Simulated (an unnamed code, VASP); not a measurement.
# BiTeBr: VASP beside the unnamed code, part 3 of 3

Aim: how closely do two programs agree when they are given the same cell, functional and k mesh? The cell is taken from a series of VASP runs on this material, whose earlier steps may have relaxed, scaled or displaced it; both programs get it as it stands.

VASP 6.6.1 and the unnamed code.

So far: Starting point; VASP: zone-centre phonons, PBEsol.

In doubt: the program warns that the response may not be converged on this k-mesh (step 3), which bears on the force constants and all frequencies.

### 3. The unnamed code: zone-centre phonons, PBEsol

Level of this step: the unnamed code beside VASP: Kohn-Sham DFT, plane waves, PBEsol (unnamed code).

The unnamed code runs on its default PAW (the set named soft_2) files.

The same cell, functional and mesh now go to the unnamed code, which takes its cutoff from its data sets.

File input.yaml:

```yaml
crystal:
  lattice:
    - [4.2617042215, 0.0, 0.0]
    - [-2.1308521108, 3.6907441193, 0.0]
    - [0.0, 0.0, 6.5596509245]
  atoms:
    - { symbol: Bi, position: [0.0, 0.0, 0.0056695081] }
    - { symbol: Te, position: [0.3333333333, 0.6666666667, 0.2715059558] }
    - { symbol: Br, position: [0.6666666667, 0.3333333333, 0.722824536] }
hamiltonian:
  xc: pbesol
  pseudopotentials: { kind: paw }
kpoints:
  mp_grid: { grid: [8, 8, 6] }
scf:
  occupations: { method: fixed }
phonons:
  method: dfpt
  qpoints: [[0, 0, 0]]
  dielectric: true
  rigid_motions: translations
```

The run is started by

```console
> dft run input.yaml --threads 4 --pin off --max-ram 9216MiB --backend cpu --events-out ev --progress --plain --runs-dir out
```

Numbers of over 12 decimals in the logs are rounded to 6 here.

Log:

```text
Engine: dft, x86_64-unknown-linux-gnu
Pseudopotentials: kind: paw
Pseudopotential: Bi, paw, valence charge 15, recommended cutoff 420 eV (normal), Bi.paw
Pseudopotential: Te, paw, valence charge 16, recommended cutoff 420 eV (normal), Te.paw
Pseudopotential: Br, paw, valence charge 7, recommended cutoff 420 eV (normal), Br.paw
Functional definition: PBEsol
  exchange = pbesol_x
  correlation = pbesol_c
Crystal: 3 atoms, lattice volume = 103.176 Å³
Basis set: ecut = 420 eV, 1971 PW (Γ), exchange–correlation on 60×60×90 points (8 copies of the dense FFT grid, shifted against one another)
Bands: 23, of which v1, the nominal top of the filled ones, is band 19 counted from 1 (18 counted from 0)
Symmetry: 6 space group operations
k-points: 114 of 384 (irreducible under 2 space group operations, time reversal used)
Non-local potential: Bi, projectors of the file, l = 0: 2, l = 1: 2, l = 2: 2, l = 3: 2
Non-local potential: Te, projectors of the file, l = 0: 2, l = 1: 2, l = 2: 2, l = 3: 2
Non-local potential: Br, projectors of the file, l = 0: 2, l = 1: 2, l = 2: 2
PAW form: soft (Blöchl's): semilocal exchange-correlation on the pseudo side does not see the compensation charge
PAW frozen core: Bi, regenerated for the run's functional, and the local potential with it (the file was generated under x = pbe(κ = 0.804, μ = 0.219515), c = pbe(β = 0.066725))
PAW frozen core: Te, regenerated for the run's functional, and the local potential with it (the file was generated under x = pbe(κ = 0.804, μ = 0.219515), c = pbe(β = 0.066725))
PAW frozen core: Br, regenerated for the run's functional, and the local potential with it (the file was generated under x = pbe(κ = 0.804, μ = 0.219515), c = pbe(β = 0.066725))
PAW one-centre angular grid: Bi, 590 points (default); XC on 64 Gauss nodes
PAW one-centre angular grid: Te, 590 points (default); XC on 64 Gauss nodes
PAW one-centre angular grid: Br, 110 points (default); XC on 64 Gauss nodes
Initial density: superposition of atomic densities (neutral atoms: chi_scale 0, normalization atom), corrected by the library's trained network
Initial wavefunctions: pseudopotential atomic-orbital guess
Functional: x = pbesol(κ = 0.804, μ = 0.123457), c = pbesol(β = 0.046)
SCF iter   1: F=—  HF=-21881.404127 eV  |F-HF|=—  |Δ(HF+E_count)|=         —  Δρ=1.93e-3  dr2=6.59e-3  ethr=1.77e-3  ⟨swp⟩=5.0  Hψ=10511  notcnv=0  defer=178
preconditioner: auto → Resta (q_TF=auto, 2.310 Å⁻¹)  ε∞=4.1  [insulator: Δε(μ)=1.091 eV  Ē_g=8.855 eV  n_scr=22 (ndim 8)  ℏωp=15.5 eV  f_vac=0.044  ε∞_Penn≈4.1]
SCF iter   2: F=—  HF=-21881.400687 eV  |F-HF|=—  |Δ(HF+E_count)|=   3.44e-3  Δρ=1.02e-3  dr2=1.05e-3  ethr=1.73e-5  ⟨swp⟩=3.0  Hψ=5492  notcnv=0  defer=225
SCF iter   3: F=—  HF=-21881.400769 eV  |F-HF|=—  |Δ(HF+E_count)|=   8.22e-5  Δρ=3.42e-4  dr2=1.41e-4  ethr=2.76e-6  ⟨swp⟩=2.8  Hψ=4897  notcnv=0  defer=224
SCF iter   4: F=—  HF=-21881.400821 eV  |F-HF|=—  |Δ(HF+E_count)|=   5.25e-5  Δρ=1.15e-4  dr2=2.07e-5  ethr=3.71e-7  ⟨swp⟩=2.4  Hψ=3393  notcnv=0  defer=133
SCF iter   5: F=—  HF=-21881.400835 eV  |F-HF|=—  |Δ(HF+E_count)|=   1.34e-5  Δρ=2.30e-5  dr2=7.75e-7  ethr=5.44e-8  ⟨swp⟩=2.0  Hψ=3408  notcnv=0  defer=97
SCF iter   6: F=—  HF=-21881.400837 eV  |F-HF|=—  |Δ(HF+E_count)|=   2.23e-6  Δρ=9.74e-6  dr2=1.80e-7  ethr=2.04e-9  ⟨swp⟩=2.6  Hψ=4748  notcnv=0  defer=60
SCF iter   7: F=—  HF=-21881.400837 eV  |F-HF|=—  |Δ(HF+E_count)|=   1.52e-7  Δρ=2.50e-6  dr2=1.32e-8  ethr=4.73e-10  ⟨swp⟩=2.5  Hψ=4258  notcnv=0  defer=60
SCF iter   8: F=—  HF=-21881.400837 eV  |F-HF|=—  |Δ(HF+E_count)|=   2.36e-8  Δρ=8.26e-7  dr2=1.23e-9  ethr=3.47e-11  ⟨swp⟩=2.0  Hψ=3518  notcnv=0  defer=60
SCF iter   9: F=—  HF=-21881.400837 eV  |F-HF|=—  |Δ(HF+E_count)|=   1.99e-9  Δρ=2.61e-7  dr2=1.16e-10  ethr=3.24e-12  ⟨swp⟩=2.1  Hψ=4326  notcnv=0  defer=60
SCF iter  10: F=-21881.400837 eV  HF=-21881.400837 eV  |F-HF|=7.28e-12  |Δ(HF+E_count)|=  9.46e-11  Δρ=8.93e-8  dr2=1.10e-11  ethr=1.00e-12  ⟨swp⟩=10.7  Hψ=18148  notcnv=0
SCF 1 converged in 10 iterations: F = -21881.400837 eV  dr2 = 1.10e-11
  greatest PAW one-centre occupation: 0.998 electrons in one spin orbital (limit 2), on the Te atom at site 1 (counted from 0), in its partial waves of l = 2
NSCF: frozen V_eff on 2 k-points
DFPT response loops at Γ: preconditioner auto → Resta (q_TF=auto, 2.310 Å⁻¹)  ε∞=7.4 (no band partly filled); β = 1.00, the filter's whole step (`scf.mixing.beta` (0.50) is not read by the response loops at its default; to damp them type it under 1.00, their step now; it binds the ground state too); Broyden in place of MSR1
── the response to a field inside a basis, on 8×8×6 k-points: an SCF that follows is theirs, and a resumed run solves both again ──
Bands: 20, of which v1, the nominal top of the filled ones, is band 19 counted from 1 (18 counted from 0)
k-points: 108 of 384 (irreducible under 2 space group operations, time reversal used)
Initial density: handed on by an earlier stage of this run
Initial wavefunctions: pseudopotential atomic-orbital guess (no wavefunctions were taken with the density)
Eigensolver: Dense (108 Hₖ)
SCF iter   1: F=—  HF=-21881.396142 eV  |F-HF|=—  |Δ(HF+E_count)|=         —  Δρ=7.85e-5  dr2=2.95e-6  ethr=1.00e-1
preconditioner: auto → Resta (q_TF=auto, 2.310 Å⁻¹)  ε∞=5.1  [insulator: Δε(μ)=1.372 eV  Ē_g=7.617 eV  n_scr=22 (ndim 8)  ℏωp=15.5 eV  f_vac=0.042  ε∞_Penn≈5.1]
SCF iter   2: F=—  HF=-21881.396144 eV  |F-HF|=—  |Δ(HF+E_count)|=   1.59e-6  Δρ=4.21e-5  dr2=7.45e-7  ethr=7.75e-9
SCF iter   3: F=-21881.396145 eV  HF=-21881.396145 eV  |F-HF|=2.33e-8  |Δ(HF+E_count)|=   8.60e-7  Δρ=8.14e-6  dr2=7.43e-8  ethr=1.96e-9
SCF 1 converged in 3 iterations: F = -21881.396145 eV  dr2 = 7.43e-8
DFPT response loops at Γ: preconditioner auto → Resta (q_TF=auto, 2.310 Å⁻¹)  ε∞=6.6 (no band partly filled); β = 1.00, the filter's whole step (`scf.mixing.beta` (0.50) is not read by the response loops at its default; to damp them type it under 1.00, their step now; it binds the ground state too); Broyden in place of MSR1
WARN: field response: ε∞ stands inside a basis, on 8×8×6 points; the force constants stand on the 8×8×6 k-mesh, whose period is 10.14 times the interband length at k = (0.0000, 0.0000, -0.5000), direct gap 1.106 eV, under 14: take them and everything formed from them as unconverged, and compare with a denser kpoints.mp_grid
SCF converged after 10 iterations
Free energy (F): -21881.400837 eV
Harris-Foulkes:  -21881.400837 eV  (|F-HF|=7.28e-12)
Internal energy: -21881.400837 eV  (E = F + TS)
E sigma→0 (E₀):  -21881.400837 eV
Fermi energy:    6.355973 eV
--- Per-component energies (eV) ---
  E_band       = -440.242356
  E_kinetic    = 615.004718
  E_local      = -3604.949568  (includes V_loc(G=0)·N_el)
  E_nonlocal   = 326.262060
  E_hartree    = 1627.089895
  E_xc         = -535.182974
  E_vxc        = -351.974629  (∫ρ·V_xc dr)
  E_paw        = -17296.578503  (= ΣΔE_a)
  E_vpaw       = -678.764007  (= ΣTr[D̂ρ^β])
  E_aug_tail   = -0.000656  (compensation charges beyond the density's cutoff)
  E_ewald      = -3013.602647
  E_core_change = 0.556838  (= ΣΔE_core)
  E_smearing   = -0.000000  (= −TS)
  E_closure    = 0.000000  (closes the sum)
  Σ components = -21881.400837   (vs F -21881.400837, Δ=0.00e0)
--- Band table (eV; the first three rows and the last of 114) ---
  k-point 0: bands = [... 15 lower, 4.3823, 5.4572, 5.6924, 5.6924, 7.9565, 8.7335, 8.7335, 12.6744]
  k-point 1: bands = [... 15 lower, 4.3751, 5.7094, 5.7242, 5.7242, 7.8562, 8.6658, 8.6658, 12.7328]
  k-point 2: bands = [... 15 lower, 4.3615, 5.7897, 5.7897, 6.1331, 7.6189, 8.5320, 8.5320, 12.4252]
  k-point 113: bands = [... 15 lower, 3.1416, 4.9376, 5.1634, 5.8617, 8.6316, 9.4024, 9.6781, 12.5043]
--- Phonons (Γ-DFPT): 6 representative perturbations + reference, on 114 of 384 k-points (Σ response iterations 18) ---
  k mesh reduced under 2 symmetry operations, with k and −k counted as one. Each operation leaves every solved perturbation unchanged. A smaller set is not considered because the run solves the response to a homogeneous field
  ASR residual: 1.142e-4 → 0.000e0 eV/Å²; symmetrization residual: 5.580e-5 eV/Å²
  ASR residual per site (eV/Å²): 8.26e-5 1.14e-4 2.99e-5
  Γ frequencies (cm⁻¹): 0.00 0.00 0.00 74.71 74.71 109.76 113.92 113.92 158.80
  ε∞ (high-frequency dielectric tensor):
       12.364903    -0.000000    -0.000000
       -0.000000    12.364903    -0.000000
       -0.000000    -0.000000     7.277472
  ε⁰ (static dielectric tensor: ions relaxed, cell fixed):
       32.369296     0.000000    -0.000000
        0.000000    32.369296    -0.000000
       -0.000000    -0.000000     9.153783
  ε⁰ − ε∞ (ionic part):
       20.004392     0.000000    -0.000000
        0.000000    20.004392    -0.000000
       -0.000000    -0.000000     1.876312
  softest optical mode at Γ: 74.71 cm⁻¹; the repairs (sum rule, projections) moved no ω² at Γ by more than (1.40 cm⁻¹)²
  Born effective charges Z* (e; rows j = field, columns β = displacement):
    site 0:
         4.98455   -0.00000   -0.00000
        -0.00000    4.98455   -0.00000
        -0.00000   -0.00000    1.67764
    site 1:
        -2.08987    0.00000    0.00000
         0.00000   -2.08987    0.00000
         0.00000    0.00000    0.10736
    site 2:
        -2.89468    0.00000    0.00000
         0.00000   -2.89468    0.00000
         0.00000    0.00000   -1.78500
  Z* charge neutrality: 3.900e-3 e pre-enforcement
  solved inside a basis spanned on kpoints, on 8×8×6 k-points, its susceptibility summed on 16×16×10: ε∞ is read to err by 4.1e-2, Z* by 2.5e-2 e (field_mesh: kpoints solves on kpoints); Z* is corrected for what the basis lacks
  optical modes at Γ without the LO–TO term, one row a degenerate level:
      ω (cm⁻¹)  modes    IR ((D/Å)²/amu)
         74.71      2             9.9706
        109.76      1             0.9662
        113.92      2             1.9332
        158.80      1             0.2665
  optical modes at Γ + LO–TO along q̂ = [1.0000, 0.0000, 0.0000]:
      ω (cm⁻¹)  modes    IR ((D/Å)²/amu)
         74.71      1             4.9853
        102.80      1             0.9746
[...]
optical modes at Γ + LO–TO along q̂ = [0.0000, 1.0000, 0.0000]:
      ω (cm⁻¹)  modes    IR ((D/Å)²/amu)
[...]
109.76      1             0.9662
        113.92      1             0.9666
        133.94      1             4.9773
        158.80      1             0.2665
  optical modes at Γ + LO–TO along q̂ = [0.0000, 0.0000, 1.0000]:
      ω (cm⁻¹)  modes    IR ((D/Å)²/amu)
         74.71      2             9.9706
        113.92      2             1.9332
        120.87      1             0.8284
        161.73      1             0.4043
--- Phonons (arbitrary-q DFPT): 1 explicit q-point ---
  q = [0, 0, 0] (of the zone-centre solve; hermiticity 1.04e-5, symmetrization 3.27e-6): -0.00 -0.00 -0.00 74.71 74.71 109.76 113.92 113.92 158.80
  sum rule: each row above includes the acoustic sum rule's correction from the zone centre's row sums; it moved no ω² by more than (0.49 cm⁻¹)²
```

Wall time 91 s (4 threads of AMD EPYC 7B13 (Zen 3), shared host); peak memory 1.5 GiB; 5.8 min of CPU time.

In the SCF lines HF is the Harris–Foulkes energy and dr2 the Hartree energy of the density residual, in eV; the loop may stop once dr2 is under the threshold and the program's other checks hold. Hψ counts applications of the Hamiltonian.

### 4. Comparison

Known differences besides the potentials themselves: the data sets hold 38 valence electrons in the unnamed code (default PAW (the set named soft_2) files) and 28 in VASP; the cutoff is 420 eV in the unnamed code and 450 eV in VASP; the unnamed code makes its cores anew for this functional, VASP keeps those of its PBE data sets; VASP leaves aspherical gradient terms in its spheres out (LASPH is not set), the unnamed code keeps them. Total energies have different zeros and are not compared.

Both answers:

| quantity | unnamed code | VASP | difference |
| --- | --- | --- | --- |
| ε∞ xx | 12.36 | 12.40 | -0.28 % |
| ε∞ yy | 12.36 | 12.40 | -0.28 % |
| ε∞ zz | 7.28 | 7.34 | -0.78 % |
| Born charge of Bi1 (mean of the diagonal) (e) | 3.88 | 3.87 | +0.01 |
| Born charge of Te2 (mean of the diagonal) (e) | -1.36 | -1.35 | -0.01 |
| Born charge of Br3 (mean of the diagonal) (e) | -2.52 | -2.52 | 0.00 |
| optical mode 1 to 2 (cm⁻¹) | 74.7 | 75.3 | -0.84 % |
| optical mode 3 (cm⁻¹) | 109.8 | 110.1 | -0.27 % |
| optical mode 4 to 5 (cm⁻¹) | 113.9 | 114.3 | -0.37 % |
| optical mode 6 (cm⁻¹) | 158.8 | 159.6 | -0.50 % |

Modes are paired by rising frequency and degeneracy, not by their patterns, so a pair may still set unlike modes beside each other.

### 5. Further runs

Further runs change the set-up of one program: the unnamed code's method, potentials or start, or VASP's data sets, cutoff or form of LDA. The table gives the unnamed code less VASP for each quantity, since a change that brings one quantity closer may part another.

| run | optical mode 1 to 2 (%) | optical mode 3 (%) | optical mode 4 to 5 (%) | optical mode 6 (%) |
| --- | --- | --- | --- | --- |
| as above | -0.84 | -0.27 | -0.37 | -0.50 |
| unnamed code's all-electron LAPW method | -0.85 | -0.24 | -0.37 | -0.50 |

The further unnamed-code run took 5 min on 4 threads of AMD EPYC 7B13 (Zen 3), shared host.

### 6. What came out

| Property | Result |
| --- | --- |
| r.m.s. difference of the optical zone-centre modes, each program's sorted by frequency (zone-centre phonons, PBEsol) | 0.56 cm⁻¹ |
| difference in optical mode 1 to 2 (zone-centre phonons, PBEsol) | -0.8 % |

The r.m.s. difference of the optical zone-centre modes, each program's sorted by frequency is 0.56 cm⁻¹ (zone-centre phonons, PBEsol). Among the rows given in per cent, the largest difference of the zone-centre phonons, PBEsol pair is in optical mode 1 to 2, -0.8 %. For zone-centre phonons, PBEsol, no further run moves any of the tabulated differences by more than a quarter of its size. How closely two codes agree says nothing of how well the functional describes the real material.

[Lines on the potential files, build, host, timing and source positions are cut from VASP's logs without a mark.]

[Logs are printed without paths, hosts, clocks, repeated set-up lines and the standing remarks that a program may print on its own settings, such as how far it seeks lower states.]

[Hosts, paths, dates, database ids (printed as entryN), source tags and the programs' standing remarks are cut or masked in the printed files.]
